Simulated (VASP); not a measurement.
# ZrPbO3 (P4/mmm) in VASP: further runs

ZrPbO3 is run at these levels: r2SCAN; tasks: single point.

All numbers are computed with VASP 6.6.1; they aren't measurements. Logs are shortened: lines on timing, memory, paths and dates and some standing lists are left out, and cuts for length are marked.

### 1 The cell of the first run

It takes space group P4/mmm (No. 123, tetragonal). Conventional cell: a = 4.035 Å, b = 4.035 Å, c = 4.222 Å, α = 90.00°, β = 90.00°, γ = 90.00°. Within 2.7 Å of Zr (site symmetry 4/mmm) lie 6 O at 2.02 to 2.11 Å. Pb (site symmetry 4/mmm) has 12 O at 2.85 to 2.92 Å and 8 Zr at 3.55 Å within 3.8 Å. O (site symmetry mmm) has 2 Zr at 2.02 Å within 2.7 Å. O (site symmetry 4/mmm) has 2 Zr at 2.11 Å and 4 Pb at 2.85 Å and 8 O at 2.92 Å within 3.0 Å.

### 2 Single point, r2SCAN (strain -0.030 along x and y, +0.015 along z)

The input, POSCAR:

```
ZrPbO3
1.0
    4.0347637711      0.0000000000      0.0000000000
    0.0000000000      4.0347637711      0.0000000000
    0.0000000000      0.0000000000      4.2219435337
Zr Pb O
1 1 3
Direct
    0.0000000000      0.0000000000      0.0000000000
    0.5000000000      0.5000000000      0.5000000000
    0.5000000000      0.0000000000      0.0000000000
    0.0000000000      0.0000000000      0.5000000000
    0.0000000000      0.5000000000      0.0000000000
```

The input, INCAR.step1:

```
SYSTEM = ZrPbO3
PREC = Accurate ; ENCUT = 520
ISMEAR = 0 ; SIGMA = 0.05
LREAL = .FALSE. ; LASPH = .TRUE.
NELM = 100 ; NBANDS = 30
GGA = PE ; ALGO = Normal
EDIFF = 1E-4 ; LWAVE = .TRUE.
LCHARG = .FALSE.
```

The input, INCAR.step2:

```
SYSTEM = ZrPbO3
PREC = Accurate ; ENCUT = 520
EDIFF = 1E-6 ; ISMEAR = 0
SIGMA = 0.05 ; LREAL = .FALSE.
LASPH = .TRUE. ; NELM = 100
ALGO = Normal ; ISIF = 2
LWAVE = .FALSE. ; LCHARG = .FALSE.
METAGGA = R2SCAN ; LMIXTAU = .TRUE.
NBANDS = 30 ; ISTART = 1
```

The input, KPOINTS:

```
Automatic mesh
0
G
  6 6 6
  0 0 0
```

Potentials or basis: VASP PAW PBE potentials, release 64 (Zr_sv, Pb_d, O).

Started as:

```bash
$ cat potpaw_PBE.64/Zr_sv/POTCAR potpaw_PBE.64/Pb_d/POTCAR potpaw_PBE.64/O/POTCAR > POTCAR
$ cp INCAR.step1 INCAR
$ mpirun -np 1 vasp_std > vasp.out
$ cp INCAR.step2 INCAR
$ mpirun -np 1 vasp_std > vasp.out
```

OUTCAR:

```text
SYSTEM = ZrPbO3
   PREC = Accurate
   ENCUT = 520
   EDIFF = 1E-6
   ISMEAR = 0
   LREAL = .FALSE.
   LASPH = .TRUE.
   NELM = 100
   ISIF = 2
   METAGGA = R2SCAN
   ISTART = 1

 ion  position               nearest neighbor table
   1  0.000  0.000  0.000-   3 2.02   5 2.02   5 2.02   3 2.02   4 2.11   4 2.11   2 3.55   2 3.55
                             2 3.55   2 3.55   2 3.55   2 3.55   2 3.55   2 3.55
   2  0.500  0.500  0.500-   4 2.85   4 2.85   4 2.85   4 2.85   5 2.92   3 2.92   3 2.92   3 2.92
                             5 2.92   5 2.92   5 2.92   3 2.92   1 3.55   1 3.55   1 3.55   1 3.55
   3  0.500  0.000  0.000-   1 2.02   1 2.02   2 2.92   2 2.92   2 2.92   2 2.92
   4  0.000  0.000  0.500-   1 2.11   1 2.11   2 2.85   2 2.85   2 2.85   2 2.85
   5  0.000  0.500  0.000-   1 2.02   1 2.02   2 2.92   2 2.92   2 2.92   2 2.92

  LATTYP: Found a simple tetragonal cell.
 ALAT       =     4.0347637711
 C/A-ratio  =     1.0463917526

  Lattice vectors:

 A1 = (   4.0347637711,   0.0000000000,   0.0000000000)
 A2 = (   0.0000000000,   4.0347637711,   0.0000000000)
 A3 = (   0.0000000000,   0.0000000000,   4.2219435337)

Analysis of symmetry for initial positions (statically):
=====================================================================
 Subroutine PRICEL returns:
 Original cell was already a primitive cell.

 Routine SETGRP: Setting up the symmetry group for a
 simple tetragonal supercell.

 Subroutine GETGRP returns: Found 16 space group operations
 (whereof 16 operations were pure point group operations)
 out of a pool of 16 trial point group operations.

The static configuration has the point symmetry D_4h.

Analysis of symmetry for dynamics (positions and initial velocities):
=====================================================================
 Subroutine PRICEL returns:
 Original cell was already a primitive cell.

 Routine SETGRP: Setting up the symmetry group for a
 simple tetragonal supercell.

 Subroutine GETGRP returns: Found 16 space group operations
 (whereof 16 operations were pure point group operations)
 out of a pool of 16 trial point group operations.

The dynamic configuration has the point symmetry D_4h.

 Subroutine INISYM returns: Found 16 space group operations
 (whereof 16 operations are pure point group operations),
 and found     1 'primitive' translations

----------------------------------------------------------------------------------------

                                     Primitive cell

  volume of cell :      68.7304

  direct lattice vectors                    reciprocal lattice vectors
     4.034763771  0.000000000  0.000000000     0.247845985  0.000000000  0.000000000
     0.000000000  4.034763771  0.000000000     0.000000000  0.247845985  0.000000000
     0.000000000  0.000000000  4.221943534     0.000000000  0.000000000  0.236857739

  length of vectors
     4.034763771  4.034763771  4.221943534     0.247845985  0.247845985  0.236857739

  position of ions in fractional coordinates (direct lattice)
     0.000000000  0.000000000  0.000000000
     0.500000000  0.500000000  0.500000000
     0.500000000  0.000000000  0.000000000
     0.000000000  0.000000000  0.500000000
     0.000000000  0.500000000  0.000000000

  ion indices of the primitive-cell ions
   primitive index   ion index
                 1           1
                 2           2
                 3           3
                 4           4
                 5           5

----------------------------------------------------------------------------------------

 KPOINTS: Automatic mesh

Automatic generation of k-mesh.
 Grid dimensions read from file:
 generate k-points for:    6    6    6

 Generating k-lattice:

  Cartesian coordinates                     Fractional coordinates (reciprocal lattice)
     0.041307664  0.000000000  0.000000000     0.166666667  0.000000000  0.000000000
     0.000000000  0.041307664  0.000000000     0.000000000  0.166666667  0.000000000
     0.000000000  0.000000000  0.039476290     0.000000000  0.000000000  0.166666667

  Length of vectors
     0.041307664  0.041307664  0.039476290

  Shift w.r.t. Gamma in fractional coordinates (k-lattice)
     0.000000000  0.000000000  0.000000000

 Subroutine IBZKPT returns following result:
 ===========================================

 Found     40 irreducible k-points:

 Following reciprocal coordinates:
            Coordinates               Weight
  0.000000  0.000000  0.000000      1.000000
  0.166667  0.000000  0.000000      4.000000
  0.333333  0.000000  0.000000      4.000000
  0.500000  0.000000  0.000000      2.000000
  0.166667  0.166667  0.000000      4.000000
  0.333333  0.166667  0.000000      8.000000
[... 16 lines left out ...]
  0.333333  0.000000  0.333333      8.000000
  0.500000  0.000000  0.333333      4.000000
 [... further k-points ...]
   k-points           NKPTS =     40   k-points in BZ     NKDIM =     40   number of bands    NBANDS=     30
   number of dos      NEDOS =    301   number of ions     NIONS =      5
   total plane-waves  NPLWV =  28800
   dimension x,y,z NGX =    30 NGY =   30 NGZ =   32
   dimension x,y,z NGXF=    60 NGYF=   60 NGZF=   64
   ions per type =               1   1   3
   NGX,Y,Z   is equivalent  to a cutoff of  12.36, 12.36, 12.60 a.u.
   NGXF,Y,Z  is equivalent  to a cutoff of  24.72, 24.72, 25.20 a.u.
 SYSTEM =  ZrPbO3
   PREC   = accura    normal or accurate (medium, high low for compatibility)
   ISTART =      1    job   : 0-new  1-cont  2-samecut
   ICHARG =      0    charge: 1-file 2-atom 10-const
   ISPIN  =      1    spin polarized calculation?
   LNONCOLLINEAR =      F non collinear calculations
   LSORBIT =      F    spin-orbit coupling
   LASPH  =      T    aspherical Exc in radial PAW
   ENCUT  =  520.0 eV  38.22 Ry    6.18 a.u.   7.50  7.50  7.85*2*pi/ulx,y,z
   NELM   =    100;   NELMIN=  2; NELMDL=  0     # of ELM steps
   EDIFF  = 0.1E-05   stopping-criterion for ELM
   LREAL  =      F    real-space projection
   EDIFFG = 0.1E-04   stopping-criterion for IOM
   NSW    =      0    number of steps for IOM
   IBRION =     -1    ionic relax: 0-MD 1-quasi-New 2-CG
   NFREE  =      0    steps in history (QN), initial steepest desc. (CG)
   ISIF   =      2    stress and relaxation
   ISYM   =      2    0-nonsym 1-usesym 2-fastsym
   POTIM  = 0.5000    time-step for ionic-motion
   TEBEG  =    0.0;   TEEND  =   0.0 temperature during run
   PSTRESS=    0.0 pullay stress
   NELECT =      44.0000    total number of electrons
   NUPDOWN=      -1.0000    fix difference up-down
   EMIN   =  10.00;   EMAX   =-10.00  energy-range for DOS
   EFERMI =   0.00;   METHOD = LEGACY
   ISMEAR =     0;   SIGMA  =   0.05  broadening in eV -4-tet -1-fermi 0-gaus
   EFERMI_NEDOS =   21; number of points for ismear=-14 and -15
   IALGO  =     38    algorithm
   IMIX   =      4    mixing-type and parameters
     AMIX     =   0.40;   BMIX     =  1.00
     AMIX_MAG =   1.60;   BMIX_MAG =  1.00
  volume/ion in A,a.u.               =      13.75        92.76
  Fermi-wavevector in a.u.,A,eV,Ry     =   1.410943  2.666296 27.085941  1.990761
  Thomas-Fermi vector in A             =   2.532845
   LORBIT       =      0    0 simple, 1 ext, 2 COOP (PROOUT), +10 PAW based schemes
   METAGGA = R2SCAN    functional components
   LHFCALC =     F    Hartree Fock is set to
   AEXX    =    0.0000 exact exchange contribution
   IVDW    =     0    specifies the selected vdW correction
   LEPSILON=     F    determine dielectric tensor
   LRPA    =     F    only Hartree local field effects (RPA)
 non-spin polarized calculation
 Gauss-broadening in eV      SIGMA  =   0.05
  energy-cutoff  :      520.00
  volume of cell :       68.73
 maximum number of plane-waves:      1880
   NGX = 15   NGY = 15   NGZ = 15

 number of electron      43.9999989 magnetization

 Free energy of the ion-electron system (eV)
  ---------------------------------------------------
  ext. energy  EPLUGINS =         0.00000000
  ---------------------------------------------------
  free energy    TOTEN  =      -110.18642895 eV

  energy without entropy =     -110.18642895  energy(sigma->0) =     -110.18642895

 E-fermi :   6.0048     XC(G=0): -11.8386

 val. band max:        5.7485889302   @ k =   0.5000   0.0000   0.0000
 cond. band min:       8.4787074256   @ k =   0.5000   0.0000   0.0000
 fundamental gap:      2.7301184954
 Fermi energy:         6.0047557335

 k-point     1 :       0.0000    0.0000    0.0000
  band No.  band energies     occupation
      1     -42.5585      2.00000
      2     -20.1226      2.00000
      3     -20.1226      2.00000
      4     -20.0377      2.00000
      5     -12.3230      2.00000
      6     -11.9399      2.00000
[... 22 lines left out ...]
     29      13.7854      0.00000
     30      14.5298      0.00000

 k-point     2 :       0.1667    0.0000    0.0000
  band No.  band energies     occupation
      1     -42.5568      2.00000
      2     -20.2483      2.00000
      3     -20.1200      2.00000
      4     -20.0351      2.00000
      5     -12.1904      2.00000
      6     -11.7938      2.00000
[... 22 lines left out ...]
     29      13.9442      0.00000
     30      15.4193      0.00000

 k-point     3 :       0.3333    0.0000    0.0000
  band No.  band energies     occupation
      1     -42.5533      2.00000
      2     -20.4800      2.00000
      3     -20.1149      2.00000
      4     -20.0298      2.00000
      5     -12.0792      2.00000
      6     -11.6966      2.00000
[... 22 lines left out ...]
     29      14.0314      0.00000
     30      16.7509      0.00000

 k-point     4 :       0.5000    0.0000    0.0000
  band No.  band energies     occupation
      1     -42.5515      2.00000
      2     -20.5877      2.00000
      3     -20.1123      2.00000
      4     -20.0272      2.00000
      5     -12.0410      2.00000
      6     -11.6504      2.00000
[... 616 lines left out ...]
     29      15.1869      0.00000
     30      16.6222      0.00000

 k-point    23 :       0.3333    0.0000    0.3333
  band No.  band energies     occupation
      1     -42.5506      2.00000
      2     -20.4730      2.00000
      3     -20.2489      2.00000
      4     -20.1102      2.00000
      5     -12.0631      2.00000
      6     -11.0256      2.00000
[... 22 lines left out ...]
     29      15.4947      0.00000
     30      17.8066      0.00000

 k-point    24 :       0.5000    0.0000    0.3333
  band No.  band energies     occupation
      1     -42.5489      2.00000
      2     -20.5799      2.00000
      3     -20.2452      2.00000
      4     -20.1074      2.00000
      5     -12.0725      2.00000
      6     -10.9381      2.00000
[... 22 lines left out ...]
     29      15.5170      0.00000
     30      18.1371      0.00000

 [... further k-points ...]

------------------------ aborting loop because EDIFF is reached ----------------------------------------

  FORCE on cell =-STRESS in cart. coord.  units (eV):
  Direction    XX          YY          ZZ          XY          YZ          ZX
  --------------------------------------------------------------------------------------
  -------------------------------------------------------------------------------------
  Total        5.8745331      5.8745331      0.6285281      0.0000000     -0.0000000      0.0000000
  in kB      136.9415672    136.9415672     14.6516526      0.0000000     -0.0000000      0.0000000
  external PRESSURE =      96.1782623 kB  Pullay stress =       0.0000000 kB

 VOLUME and BASIS-vectors are now :
 -----------------------------------------------------------------------------
  energy-cutoff  :      520.00
  volume of cell :       68.73
      direct lattice vectors                 reciprocal lattice vectors
     4.034763771  0.000000000  0.000000000     0.247845985  0.000000000  0.000000000
     0.000000000  4.034763771  0.000000000     0.000000000  0.247845985  0.000000000
     0.000000000  0.000000000  4.221943534     0.000000000  0.000000000  0.236857739

 POSITION                                       TOTAL-FORCE (eV/Angst)
 -----------------------------------------------------------------------------------
      0.00000      0.00000      0.00000         0.000000      0.000000      0.000000
      2.01738      2.01738      2.11097         0.000000      0.000000      0.000000
      2.01738      0.00000      0.00000         0.000000      0.000000      0.000000
      0.00000      0.00000      2.11097         0.000000      0.000000      0.000000
      0.00000      2.01738      0.00000         0.000000      0.000000      0.000000
 -----------------------------------------------------------------------------------
    total drift:                                0.000000     -0.000000      0.000000

  FREE ENERGIE OF THE ION-ELECTRON SYSTEM (eV)
  ---------------------------------------------------
  free  energy   TOTEN  =      -110.1864289481 eV

  energy  without entropy=     -110.1864289481  energy(sigma->0) =     -110.18642895
```

It took 2.4 min on 1 thread of Intel Xeon 6975P-C (Granite Rapids), shared host; peak memory 0.22 GiB.

Results:

```
Free energy            : -110.1864 eV
Pressure               : 9.6 GPa
Band gap on the k mesh : 2.73 eV
```

Stress tensor (GPa, compression positive):
```
13.69  0.00  0.00
 0.00 13.69  0.00
 0.00  0.00  1.47
```

Levels at points of the mesh, in eV from the valence-band top:
```
           k point  band 18  band 19  band 20  band 21  band 22  band 23  band 24  band 25  band 26  band 27
(0.00, 0.00, 0.00)    -1.25    -1.25    -0.67    -0.46    -0.46     4.18     4.18     4.30     6.92     7.28
(0.50, 0.00, 0.00)    -1.61    -1.53    -0.72    -0.52     0.00     2.73     4.24     5.55     5.79     7.39
(0.50, 0.50, 0.00)    -2.52    -2.52    -2.00    -1.08    -0.10     4.58     5.13     5.13     6.75     6.75
(0.00, 0.00, 0.50)    -1.72    -1.54    -0.51    -0.51    -0.23     3.00     4.32     5.58     5.58     7.28
(0.50, 0.00, 0.50)    -2.41    -2.09    -1.55    -0.76    -0.20     4.76     4.98     5.00     6.20     6.78
(0.50, 0.50, 0.50)    -4.16    -3.66    -0.28    -0.28    -0.12     6.29     6.29     6.30     7.90     7.90
```

Caveat: the cell differs from its parent crystal (strain -0.030 along x and y, +0.015 along z); the cell stands under pressure; the PAW data sets were made with another functional, which shifts forces and pressure a little; spin-orbit coupling is left out, which moves the levels of the heavy elements.

(Continued in part 2 of 3.)
